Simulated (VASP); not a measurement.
Here is a VASP 6.6.1 calculation.

The input INCAR:

```
PREC     = Accurate       # precision mode
ENCUT    = 520            # plane-wave cutoff, eV
EDIFF    = 1E-7           # SCF threshold, eV
ISMEAR   = -1             # smearing method
SIGMA    = 0.05           # smearing width, eV
LREAL    = F              # projectors in reciprocal space
LASPH    = T              # aspherical terms in the spheres
NELM     = 120            # most SCF steps
ALGO     = Normal         # electronic algorithm
ISIF     = 2              # what is computed and relaxed
LWAVE    = F              # write WAVECAR
LCHARG   = F              # write CHGCAR
ISPIN    = 2              # spin polarisation
MAGMOM   = 0 3 3 3        # initial moments
LORBIT   = 11             # projections on sites
LMAXMIX  = 6              # l up to which the mixer works
GGA      = PE             # functional
NBANDS   = 38             # bands
```

File KPOINTS:

```
regular mesh
0
Gamma
  8 8 8
```

The input POSCAR:

```
Nd3Hf
1.0
   -2.5042410000      2.5042410000      4.9639420000
    2.5042410000     -2.5042410000      4.9639420000
    2.5042410000      2.5042410000     -4.9639420000
Hf Nd
1 3
Direct
    0.0000000000      0.0000000000      0.0000000000
    0.5000000000      0.5000000000      0.0000000000
    0.2500000000      0.7500000000      0.5000000000
    0.7500000000      0.2500000000      0.5000000000
```

Potentials or basis: VASP PAW PBE potentials, release 64 (Hf_pv, Nd).

Run with:

```bash
$ cat potpaw_PBE.64/Hf_pv/POTCAR potpaw_PBE.64/Nd/POTCAR > POTCAR
$ mpirun -np 1 vasp_std > vasp.out
```

Q: Predict the pressure.

A: -1.7 GPa.

Q: Estimate the band gap on the k mesh.

A: None (metal or under the smearing width).

Q: Estimate the site moments.

A: Hf +0.10; Nd +3.22, +3.23 μB.

Stress tensor (GPa, compression positive):
```
-1.59  0.00  0.00
 0.00 -1.59  0.00
 0.00  0.00 -1.78
```

Caveat: the magnetic or orbital state may not be the lowest; without U or exact exchange the f levels are misplaced, which can close gaps and shift moments and volumes. The state reached can hang on the start; a lower one may exist.

Time and hardware: the PBE single point behind this (4 atoms in its input) took 56 min on one MPI rank of Intel Xeon 6975P-C (Granite Rapids). The host was shared, so the time is rough.
